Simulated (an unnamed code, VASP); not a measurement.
# AgBr in two plane-wave programs

Aim: how closely do two programs agree when they are given the same cell, functional and k mesh? The cell comes out of the VASP series on this material, whose earlier steps may have relaxed, scaled or displaced it; both programs get it as it stands.

Calculated with the unnamed code; plane waves, with VASP 6.6.1 beside it; relaxation of cell and atoms at PBEsol.

**1. The starting structure**

Symmetry: Fm-3m, No. 225, cubic system. The conventional cell has a = 5.668 Å, b = 5.668 Å, c = 5.668 Å, α = 90.00°, β = 90.00°, γ = 90.00°. Nearest to Ag lie 6 Br at 2.83 Å. Nearest to Br lie 6 Ag at 2.83 Å. Farther neighbours and most contacts between anions are not listed.

Coordinates:

```xyz
2
Lattice="0.0000 2.8341 2.8341 2.8341 0.0000 2.8341 2.8341 2.8341 0.0000" Properties=species:S:1:pos:R:3 pbc="T T T"
Ag    0.0000    0.0000    0.0000
Br    2.8341    2.8341    2.8341
```

**2. VASP: relaxation of cell and atoms, PBEsol**

The relaxed volume is the usual yardstick between codes: its relative difference is about their pressure difference at one cell divided by the bulk modulus.

Lines of VASP's logs that name or quote its potential files are left out.

File INCAR:

```
SYSTEM = AgBr
PREC = Accurate
ENCUT = 400
EDIFF = 1E-07
NELM = 100
ISMEAR = 0
SIGMA = 0.05
LREAL = .FALSE.
ALGO = Normal
GGA = PS
NBANDS = 15
LASPH = .TRUE.
LORBIT = 11
LWAVE = .FALSE.
LCHARG = .FALSE.
KPAR = 12
IBRION = 2
NSW = 50
ISIF = 3
EDIFFG = -0.003
```

File POSCAR:

```
AgBr
1.0
    0.0000000000      2.8340854817      2.8340854817
    2.8340854817      0.0000000000      2.8340854817
    2.8340854817      2.8340854817      0.0000000000
Ag Br
1 1
Direct
    0.0000000000      0.0000000000      0.0000000000
    0.5000000000      0.5000000000      0.5000000000
```

File KPOINTS:

```
Automatic mesh
0
Gamma
10 10 10
0 0 0
```

PAW data sets: Ag and Br (PBE family, release 64).

Launch:

```
> mpirun -np 12 vasp_std
```

Numbers of over 12 decimals in the logs are rounded to 6 here.

Output:

```text
[banner, memory and clock lines left out]
running   12 mpi-ranks, on    1 nodes
 distrk:  each k-point on    1 cores,   12 groups
 distr:  one band on    1 cores,    1 groups

 POSCAR found type information on POSCAR AgBr
 POSCAR found :  2 types and       2 ions
|                                                                             |
|           W    W    AA    RRRRR   N    N  II  N    N   GGGG   !!!           |
|           W    W   A  A   R    R  NN   N  II  NN   N  G    G  !!!           |
|           W    W  A    A  R    R  N N  N  II  N N  N  G       !!!           |
|           W WW W  AAAAAA  RRRRR   N  N N  II  N  N N  G  GGG   !            |
|           WW  WW  A    A  R   R   N   NN  II  N   NN  G    G                |
|           W    W  A    A  R    R  N    N  II  N    N   GGGG   !!!           |
|                                                                             |
|     For optimal performance we recommend to set                             |
|       NCORE = 2 up to number-of-cores-per-socket                            |
|     NCORE specifies how many cores store one orbital (NPAR=cpu/NCORE).      |
|     This setting can greatly improve the performance of VASP for DFT.       |
|     The default, NCORE=1 might be grossly inefficient on modern             |
|     multi-core architectures or massively parallel machines. Do your        |
|     Unfortunately you need to use the default for GW and RPA                |
|     calculations (for HF NCORE is supported but not extensively tested      |
|     yet).                                                                   |
|                                                                             |

|                                                                             |
|               ----> ADVICE to this user running VASP <----                  |
|                                                                             |
|     You enforced a specific xc type in the INCAR file but a different       |
|     [... a line on the potential file left out ...]
|     I HOPE YOU KNOW WHAT YOU ARE DOING!                                     |
|                                                                             |

 LDA part: xc-table for (Slater+PW92), standard interpolation
 POSCAR, INCAR and KPOINTS ok, starting setup
 FFT: planning ... GRIDC
 FFT: planning ... GRID_SOFT
 FFT: planning ... GRID
 WAVECAR not read
 entering main loop
       N       E                     dE             d eps       ncg     rms          rms(c)
DAV:   1     0.799845679468E+02    0.79985E+02   -0.73867E+03  1522   0.860E+02
DAV:   2    -0.312702210908E+01   -0.83112E+02   -0.76801E+02  1739   0.198E+02
DAV:   3    -0.581384597503E+01   -0.26868E+01   -0.26810E+01  1676   0.375E+01
DAV:   4    -0.582702415036E+01   -0.13178E-01   -0.13178E-01  1753   0.288E+00
DAV:   5    -0.582714476341E+01   -0.12061E-03   -0.12061E-03  1725   0.265E-01    0.704E+00
DAV:   6    -0.570156833158E+01    0.12558E+00   -0.28682E-01  1627   0.759E+00    0.455E+00
DAV:   7    -0.569856265751E+01    0.30057E-02   -0.50318E-02  1557   0.154E+00    0.184E+00
DAV:   8    -0.569780166423E+01    0.76099E-03   -0.30679E-03  1725   0.591E-01    0.276E-01
DAV:   9    -0.569774800434E+01    0.53660E-04   -0.37531E-04  1767   0.237E-01    0.405E-02
DAV:  10    -0.569775289059E+01   -0.48863E-05   -0.18119E-05  1711   0.587E-02    0.180E-02
DAV:  11    -0.569775624652E+01   -0.33559E-05   -0.61534E-06  1753   0.203E-02    0.630E-03
DAV:  12    -0.569775593534E+01    0.31118E-06   -0.51752E-07  1676   0.729E-03    0.235E-03
DAV:  13    -0.569775593529E+01    0.44338E-10   -0.21649E-07  1506   0.314E-03
   1 F= -.56977559E+01 E0= -.56977559E+01  d E =-.569776E+01
 curvature:   0.00 expect dE= 0.000E+00 dE for cont linesearch  0.000E+00
 trial: gam= 0.00000 g(F)=  0.251E-62 g(S)=  0.169E-04 ort = 0.000E+00 (trialstep = 0.100E+01)
 search vector abs. value=  0.169E-04
 bond charge predicted
       N       E                     dE             d eps       ncg     rms          rms(c)
DAV:   1    -0.569798031623E+01   -0.22438E-03   -0.36202E-03  1431   0.620E-01    0.966E-02
DAV:   2    -0.569777698312E+01    0.20333E-03   -0.52078E-04  1452   0.281E-01    0.321E-02
DAV:   3    -0.569776349123E+01    0.13492E-04   -0.30873E-05  1585   0.400E-02    0.214E-02
DAV:   4    -0.569776291263E+01    0.57859E-06   -0.27966E-06  1648   0.125E-02    0.761E-03
DAV:   5    -0.569776335451E+01   -0.44187E-06   -0.49473E-07  1578   0.115E-02    0.158E-03
DAV:   6    -0.569776335266E+01    0.18433E-08   -0.16205E-07   913   0.551E-03
   2 F= -.56977634E+01 E0= -.56977634E+01  d E =-.741737E-05
 trial-energy change:   -0.000007  1 .order   -0.000007   -0.000017    0.000002
 step:   0.8900(harm=  0.8900)  dis= 0.00000  next Energy=    -5.697763 (dE=-0.750E-05)
 reached required accuracy - stopping structural energy minimisation
```

OUTCAR, selected parts (step 2):

```text
ion  position               nearest neighbor table
   1  0.000  0.000  0.000-   2 2.83   2 2.83   2 2.83   2 2.83   2 2.83   2 2.83
   2  0.500  0.500  0.500-   1 2.83   1 2.83   1 2.83   1 2.83   1 2.83   1 2.83

  LATTYP: Found a face centered cubic cell.
 ALAT       =     5.6681709634

 Subroutine GETGRP returns: Found 48 space group operations
 (whereof 48 operations were pure point group operations)

The static configuration has the point symmetry O_h .

 Found     47 irreducible k-points:

   k-points           NKPTS =     47   k-points in BZ     NKDIM =     47   number of bands    NBANDS=     15

   dimension x,y,z NGX =    28 NGY =   28 NGZ =   28
   dimension x,y,z NGXF=    56 NGYF=   56 NGZF=   56

   ENCUT  =  400.0 eV  29.40 Ry    5.42 a.u.   6.54  6.54  6.54*2*pi/ulx,y,z

   NELECT =      18.0000    total number of electrons

 k-points in reciprocal lattice and weights: Automatic mesh
   0.00000000  0.00000000  0.00000000       0.001
   0.10000000  0.00000000  0.00000000       0.008
   0.20000000  0.00000000  0.00000000       0.008
   0.30000000  0.00000000  0.00000000       0.008
   0.40000000  0.00000000  0.00000000       0.008
   0.50000000  0.00000000  0.00000000       0.004
   0.10000000  0.10000000  0.00000000       0.006
   0.20000000  0.10000000  0.00000000       0.024
   0.30000000  0.10000000  0.00000000       0.024
[...]
-0.30000000  0.40000000  0.20000000       0.024
  -0.30000000  0.50000000  0.20000000       0.012

 average (electrostatic) potential at core
       1 -73.3336       2 -61.7193

 E-fermi :   4.2165

 k-point     1 :       0.0000    0.0000    0.0000
  band No.  band energies     occupation
    ...
      5       0.9905      2.00000
      6       0.9905      2.00000
      7       1.8977      2.00000
      8       1.8977      2.00000
      9       1.8977      2.00000
     10       4.4881      0.00000
     11      13.7907      0.00000
     12      13.7907      0.00000
     13      13.7907      0.00000
     14      14.7883      0.00000
    ...

 k-point     2 :       0.1000    0.0000    0.0000
  band No.  band energies     occupation
    ...
      5       1.0217      2.00000
      6       1.0217      2.00000
      7       1.5959      2.00000
      8       2.2579      2.00000
      9       2.2579      2.00000
     10       5.1168      0.00000
     11      12.7234      0.00000
     12      13.6031      0.00000
     13      13.6031      0.00000
     14      14.9975      0.00000
    ...

 k-point     3 :       0.2000    0.0000    0.0000
  band No.  band energies     occupation
    ...
      5       1.1057      2.00000
      6       1.1057      2.00000
      7       1.4837      2.00000
      8       2.8584      2.00000
      9       2.8584      2.00000
     10       6.2541      0.00000
     11      11.4745      0.00000
     12      12.6472      0.00000
     13      12.6472      0.00000
     14      15.0007      0.00000
    ...

  Total        0.0018863      0.0018863      0.0018863      0.0000000     -0.0000000     -0.0000000
  in kB        0.0664542      0.0664542      0.0664542      0.0000000     -0.0000000     -0.0000000
  external PRESSURE =       0.0664542 kB  Pullay stress =       0.0000000 kB

  energy-cutoff  :      400.00
  volume of cell :       45.48
      direct lattice vectors                 reciprocal lattice vectors
     0.000000000  2.833042127  2.833042127    -0.176488728  0.176488728  0.176488728
     2.833042127 -0.000000000  2.833042127     0.176488728 -0.176488728  0.176488728
     2.833042127  2.833042127  0.000000000     0.176488728  0.176488728 -0.176488728

 POSITION                                       TOTAL-FORCE (eV/Angst)
 -----------------------------------------------------------------------------------
      2.83304      2.83304      5.66608         0.000000      0.000000      0.000000
      2.83304      2.83304      2.83304        -0.000000     -0.000000     -0.000000
 -----------------------------------------------------------------------------------
    total drift:                                0.000000      0.000000      0.000000

  FREE ENERGIE OF THE ION-ELECTRON SYSTEM (eV)
  ---------------------------------------------------
  free  energy   TOTEN  =        -5.6977633527 eV

  energy  without entropy=       -5.6977633527  energy(sigma->0) =       -5.69776335

 reached required accuracy - stopping structural energy minimisation

 total charge
# of ion       s       p       d       tot
------------------------------------------
    1        0.241   0.171   9.338   9.750
    2        1.610   3.172   0.032   4.814
--------------------------------------------------
tot          1.851   3.343   9.370  14.564

[... 3 further parts left out ...]
```

CONTCAR:

```
AgBr
   1.00000000000000
     0.0000000000000000    2.8330421265883041    2.8330421265883041
     2.8330421265883041   -0.0000000000000000    2.8330421265883041
     2.8330421265883041    2.8330421265883041    0.0000000000000000
  Ag              Br
     1     1
Direct
     1.0000000000000000    1.0000000000000000    0.0000000000000000
     0.5000000000000000    0.5000000000000000    0.5000000000000000
```

**3. The unnamed code: relaxation of cell and atoms, PBEsol**

The unnamed code runs on its default PAW (the set named soft_2) files.

The same cell, functional, mesh and smearing now go to the unnamed code, which takes its cutoff from its data sets.

File input.yaml:

```yaml
crystal:
  lattice:
    - [0.0, 2.8340854817, 2.8340854817]
    - [2.8340854817, 0.0, 2.8340854817]
    - [2.8340854817, 2.8340854817, 0.0]
  atoms:
    - { symbol: Ag, position: [0.0, 0.0, 0.0] }
    - { symbol: Br, position: [0.5, 0.5, 0.5] }
hamiltonian:
  xc: pbesol
  pseudopotentials: { kind: paw }
kpoints:
  mp_grid: { grid: [10, 10, 10] }
scf:
  occupations: { method: gaussian, width: 0.05 }
relax:
  f_tol: 0.01
  max_steps: 60
  cell: { stress_tol: 0.05 }
output:
  forces: true
  stress: true
```

Launch:

```
> dft run input.yaml --threads 4 --pin off --max-ram 9216MiB --backend cpu --events-out ev --progress --plain --runs-dir out
```

Output:

```text
Engine: dft, aarch64-unknown-linux-gnu
Pseudopotentials: kind: paw
Pseudopotential: Ag, paw, valence charge 19, recommended cutoff 420 eV (normal), Ag.paw
Pseudopotential: Br, paw, valence charge 7, recommended cutoff 420 eV (normal), Br.paw
Functional definition: PBEsol
  exchange = pbesol_x
  correlation = pbesol_c
Crystal: 2 atoms, lattice volume = 45.527 Å³
Basis set: ecut = 420 eV, 893 PW (Γ), exchange–correlation on 54×54×54 points (8 copies of the dense FFT grid, shifted against one another)
Bands: 17, of which v1, the nominal top of the filled ones, is band 13 counted from 1 (12 counted from 0)
Symmetry: 48 space group operations
Space group: Fm-3m (ITA 225), of the structure as read, at distance tolerance 3.6e-5 Å
k-points: 47 of 1000
Non-local potential: Ag, projectors of the file, l = 0: 3, l = 1: 2, l = 2: 2, l = 3: 1
Non-local potential: Br, projectors of the file, l = 0: 2, l = 1: 2, l = 2: 2
PAW form: soft (Blöchl's): semilocal exchange-correlation on the pseudo side does not see the compensation charge
PAW frozen core: Ag, regenerated for the run's functional, and the local potential with it (the file was generated under x = pbe(κ = 0.804, μ = 0.219515), c = pbe(β = 0.066725))
PAW frozen core: Br, regenerated for the run's functional, and the local potential with it (the file was generated under x = pbe(κ = 0.804, μ = 0.219515), c = pbe(β = 0.066725))
PAW one-centre angular grid: Ag, 590 points (default); XC on 64 Gauss nodes
PAW one-centre angular grid: Br, 110 points (default); XC on 64 Gauss nodes
Initial density: superposition of atomic densities (neutral atoms: chi_scale 0, normalization atom), corrected by the library's trained network
Initial wavefunctions: pseudopotential atomic-orbital guess
Functional: x = pbesol(κ = 0.804, μ = 0.123457), c = pbesol(β = 0.046)
SCF iter   1: F=—  HF=-10259.254916 eV  |F-HF|=—  |Δ(HF+E_count)|=         —  Δρ=6.11e-3  dr2=1.69e-2  ethr=1.77e-3  ⟨swp⟩=5.2  Hψ=3877  notcnv=0
preconditioner: auto → none  [insulator: Δε(μ)=0.428 eV  Ē_g=10.628 eV  σ=0.050 eV  W_gap=1.00  n_scr=14 (ndim 8)  ℏωp=23.3 eV  f_vac=0.017  D(μ)=0.00/eV (n_scr^D=0)  ε∞_Penn≈5.8]
SCF iter   2: F=—  HF=-10259.251722 eV  |F-HF|=—  |Δ(HF+E_count)|=   3.19e-3  Δρ=2.43e-3  dr2=1.89e-3  ethr=6.51e-5  ⟨swp⟩=2.7  Hψ=1902  notcnv=0
SCF iter   3: F=—  HF=-10259.251244 eV  |F-HF|=—  |Δ(HF+E_count)|=   4.78e-4  Δρ=8.47e-4  dr2=2.33e-4  ethr=7.27e-6  ⟨swp⟩=2.2  Hψ=1341  notcnv=0
SCF iter   4: F=—  HF=-10259.251208 eV  |F-HF|=—  |Δ(HF+E_count)|=   3.55e-5  Δρ=3.42e-4  dr2=2.71e-5  ethr=8.95e-7  ⟨swp⟩=2.2  Hψ=1068  notcnv=0
SCF iter   5: F=—  HF=-10259.251234 eV  |F-HF|=—  |Δ(HF+E_count)|=   2.52e-5  Δρ=3.90e-5  dr2=3.50e-7  ethr=1.04e-7  ⟨swp⟩=1.9  Hψ=963  notcnv=0
SCF iter   6: F=-10259.251234 eV  HF=-10259.251234 eV  |F-HF|=3.64e-11  |Δ(HF+E_count)|=   1.40e-7  Δρ=2.86e-6  dr2=2.90e-9  ethr=3.85e-10  ⟨swp⟩=5.0  Hψ=2985  notcnv=0
SCF 1 converged in 6 iterations: F = -10259.251234 eV  dr2 = 2.90e-9
  greatest PAW one-centre occupation: 1.001 electrons in one spin orbital (limit 2), on the Ag atom at site 0 (counted from 0), in its partial waves of l = 0
relax step   1: F+E_penalty+E_count = -10259.25123381 eV  Δ(F+E_penalty+E_count) = +0.000e0 eV  max|allowed force component| = 1.709e-30 eV/Å  Δτ_max = 0.0000 Å  P = +0.166 GPa  Ω = 45.527 Å³  (6 SCF iters, dr2 threshold 1.00e-7 eV, accepted)
[...]
relax step   2: F+E_penalty+E_count = -10259.25126110 eV  Δ(F+E_penalty+E_count) = -2.729e-5 eV  max|allowed force component| = 6.574e-31 eV/Å  Δτ_max = 0.0000 Å  P = -0.062 GPa  Ω = 45.725 Å³  energy of the carried Pulay correction = -3.644e-5 eV  (4 SCF iters, dr2 threshold 6.88e-8 eV, accepted)
[...]
relax step   3: F+E_penalty+E_count = -10259.25128151 eV  Δ(F+E_penalty+E_count) = -2.041e-5 eV  max|allowed force component| = 4.766e-30 eV/Å  Δτ_max = 0.0000 Å  P = -0.000 GPa  Ω = 45.671 Å³  energy of the carried Pulay correction = -2.655e-5 eV  (3 SCF iters, dr2 threshold 9.49e-9 eV, accepted)
[...]
relax step   4: F+E_penalty+E_count = -10259.25131235 eV  Δ(F+E_penalty+E_count) = -3.085e-5 eV  max|allowed force component| = 1.972e-31 eV/Å  Δτ_max = 0.0000 Å  P = -0.001 GPa  Ω = 45.671 Å³  stress off target by 1.24e-3 GPa  SCF on the basis re-selected at this cell (its energy is not comparable with the rows above)  (4 SCF iters)
basis re-selected at this cell: Δ(F+E_penalty+E_count) = -3.085e-5 eV, ΔP = -0.001 GPa vs the last step (what re-selecting the basis moved, of the pressure what is left beyond the Pulay correction that the steps carried, after the strain that the cell walked since its last selection, with what the two solves' SCF thresholds leave and, on support functions, any second-order correction that the steps lacked; it is no m [...]
SCF converged after 4 iterations
Free energy (F): -10259.251312 eV
Harris-Foulkes:  -10259.251312 eV  (|F-HF|=5.46e-12)
Internal energy: -10259.251312 eV  (E = F + TS)
E sigma→0 (E₀):  -10259.251312 eV
Fermi energy:    8.933817 eV
--- Per-component energies (eV) ---
  E_band       = -353.369246
  E_kinetic    = 661.507983
  E_local      = -3273.553004  (includes V_loc(G=0)·N_el)
  E_nonlocal   = 156.713737
  E_hartree    = 1432.841801
  E_xc         = -443.302473
  E_vxc        = -335.757508  (∫ρ·V_xc dr)
  E_paw        = -6040.833921  (= ΣΔE_a)
  E_vpaw       = -427.964438  (= ΣTr[D̂ρ^β])
  E_aug_tail   = 0.000306  (compensation charges beyond the density's cutoff)
  E_ewald      = -2753.040751
  E_core_change = 0.415009  (= ΣΔE_core)
  E_smearing   = -0.000000  (= −TS)
  E_closure    = 0.000000  (closes the sum)
  Σ components = -10259.251312   (vs F -10259.251312, Δ=0.00e0)
--- Forces (eV/Å), atoms counted from 1 ---
  atom   1  Ag     0.00000000     0.00000000     0.00000000
  atom   2  Br     0.00000000    -0.00000000     0.00000000
  max |Σ_I F_I| component: 1.51e-30 eV/Å
--- Stress (GPa, compression-positive) ---
       -0.001236      -0.000000      -0.000000
       -0.000000      -0.001236       0.000000
       -0.000000      -0.000000      -0.001236
  P = ⅓ Tr σ = -0.0012 GPa (-0.012 kbar)
--- Relaxed structure (3 steps of the walk, 3 accepted, 1 SCFs on fresh bases) ---
  F+E_penalty+E_count = -10259.25131235 eV   max|allowed force component| = 1.972e-31 eV/Å   (the final SCF, on the basis selected at the relaxed cell)
  cell:  # Å, volume = 45.6714 Å³
    - [0, 2.837078, 2.837078]
    - [2.837078, 0, 2.837078]
    - [2.837078, 2.837078, 0]
  atoms:
    - { symbol: Ag, position: [0, 0, 0] }
    - { symbol: Br, position: [0.5, 0.5, 0.5] }
```

It took 1.6 s on 4 threads of Arm Neoverse V2, shared host; peak memory 0.34 GiB; 5.3 s of CPU time.

**4. Comparison**

Known differences besides the PAW data sets themselves: both relaxations stop at a tolerance, which leaves soft axes loose, and VASP keeps its plane-wave basis; the data sets hold 26 valence electrons in the unnamed code (default PAW (the set named soft_2) files) and 18 in VASP; the cutoff is 420 eV in the unnamed code and 400 eV in VASP; the unnamed code makes its cores anew for this functional, VASP keeps those of its PBE data sets; the unnamed code adds a Pulay correction to the stress that steers its cell, VASP none. Total energies have different zeros and are not compared.

Compared:

| quantity | unnamed code | VASP | difference |
| --- | --- | --- | --- |
| volume (Å³) | 45.67 | 45.48 | +0.43 % |
| edge a after relaxation, in the typed setting (Å) | 4.012 | 4.006 | +0.14 % |

The walks stopped with 0.00 GPa left in the unnamed code and 0.01 GPa in VASP; each walk ends within a tolerance, so the volume difference is uncertain by about these residues over the bulk modulus, most in soft cells.

**5. Outcome**

| Property | Result |
| --- | --- |
| difference in volume (relaxation of cell and atoms, PBEsol) | 0.43 % |

In words: The difference in volume is 0.43 % (relaxation of cell and atoms, PBEsol), within the 1.2 % picked in this series as the mark of a large difference, as far as the stopping tolerances let one tell. How closely two codes agree says nothing of how well the functional describes the real material.

[Lines on the potential files, build, host, timing and source positions are cut from VASP's logs without a mark.]

[Logs are printed without paths, hosts, clocks, repeated set-up lines and the standing remarks that a program may print on its own settings, such as how far it seeks lower states.]

[Hosts, paths, dates, database ids (printed as entryN), source tags and the programs' standing remarks are cut or masked in the printed files.]
